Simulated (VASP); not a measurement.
Input of a VASP 6.6.1 run:

Contents of INCAR:

```
SYSTEM = Ni
  ALGO = Normal
  EDIFF = 1E-7
  ENCUT = 520
  GGA = PE
  ISIF = 2
  ISMEAR = -1
  IVDW = 13
  LASPH = .TRUE.
  LCHARG = .FALSE.
  LDAU = .TRUE.
  LDAUJ = 0
  LDAUL = 2
  LDAUPRINT = 1
  LDAUTYPE = 2
  LDAUU = 7
  LMAXMIX = 4
  LREAL = .FALSE.
  LWAVE = .FALSE.
  NBANDS = 11
  NELM = 150
  PREC = Accurate
  SIGMA = 0.02
```

Contents of KPOINTS:

```
k-points
0
G
  13 13 13
  0 0 0
```

File POSCAR:

```
Ni
1.0
   -1.3810230586      1.3810230586      1.3810230586
    1.3810230586     -1.3810230586      1.3810230586
    1.3810230586      1.3810230586     -1.3810230586
Ni
1
Direct
    0.0000000000      0.0000000000      0.0000000000
```

Potentials or basis: VASP PAW PBE potentials, release 64 (Ni).

Command:

```bash
$ cat potpaw_PBE.64/Ni/POTCAR > POTCAR
$ mpirun -np 1 vasp_std > vasp.out
```

(1) What does it give for the pressure?

(2) What does it give for the dispersion energy per atom?

## Answers

(1) -19.7 GPa.

(2) -0.469 eV.

Caveat: the run has no spin polarisation; U without spin polarisation on a metal has little footing; pairwise dispersion overbinds metals, which lowers pressure and volume; the U is typed as a test and isn't derived for this compound.

Run time: the PBE+D4+U single point behind this took 26 s on one MPI rank of Intel Xeon 6975P-C. The host was shared with other jobs.
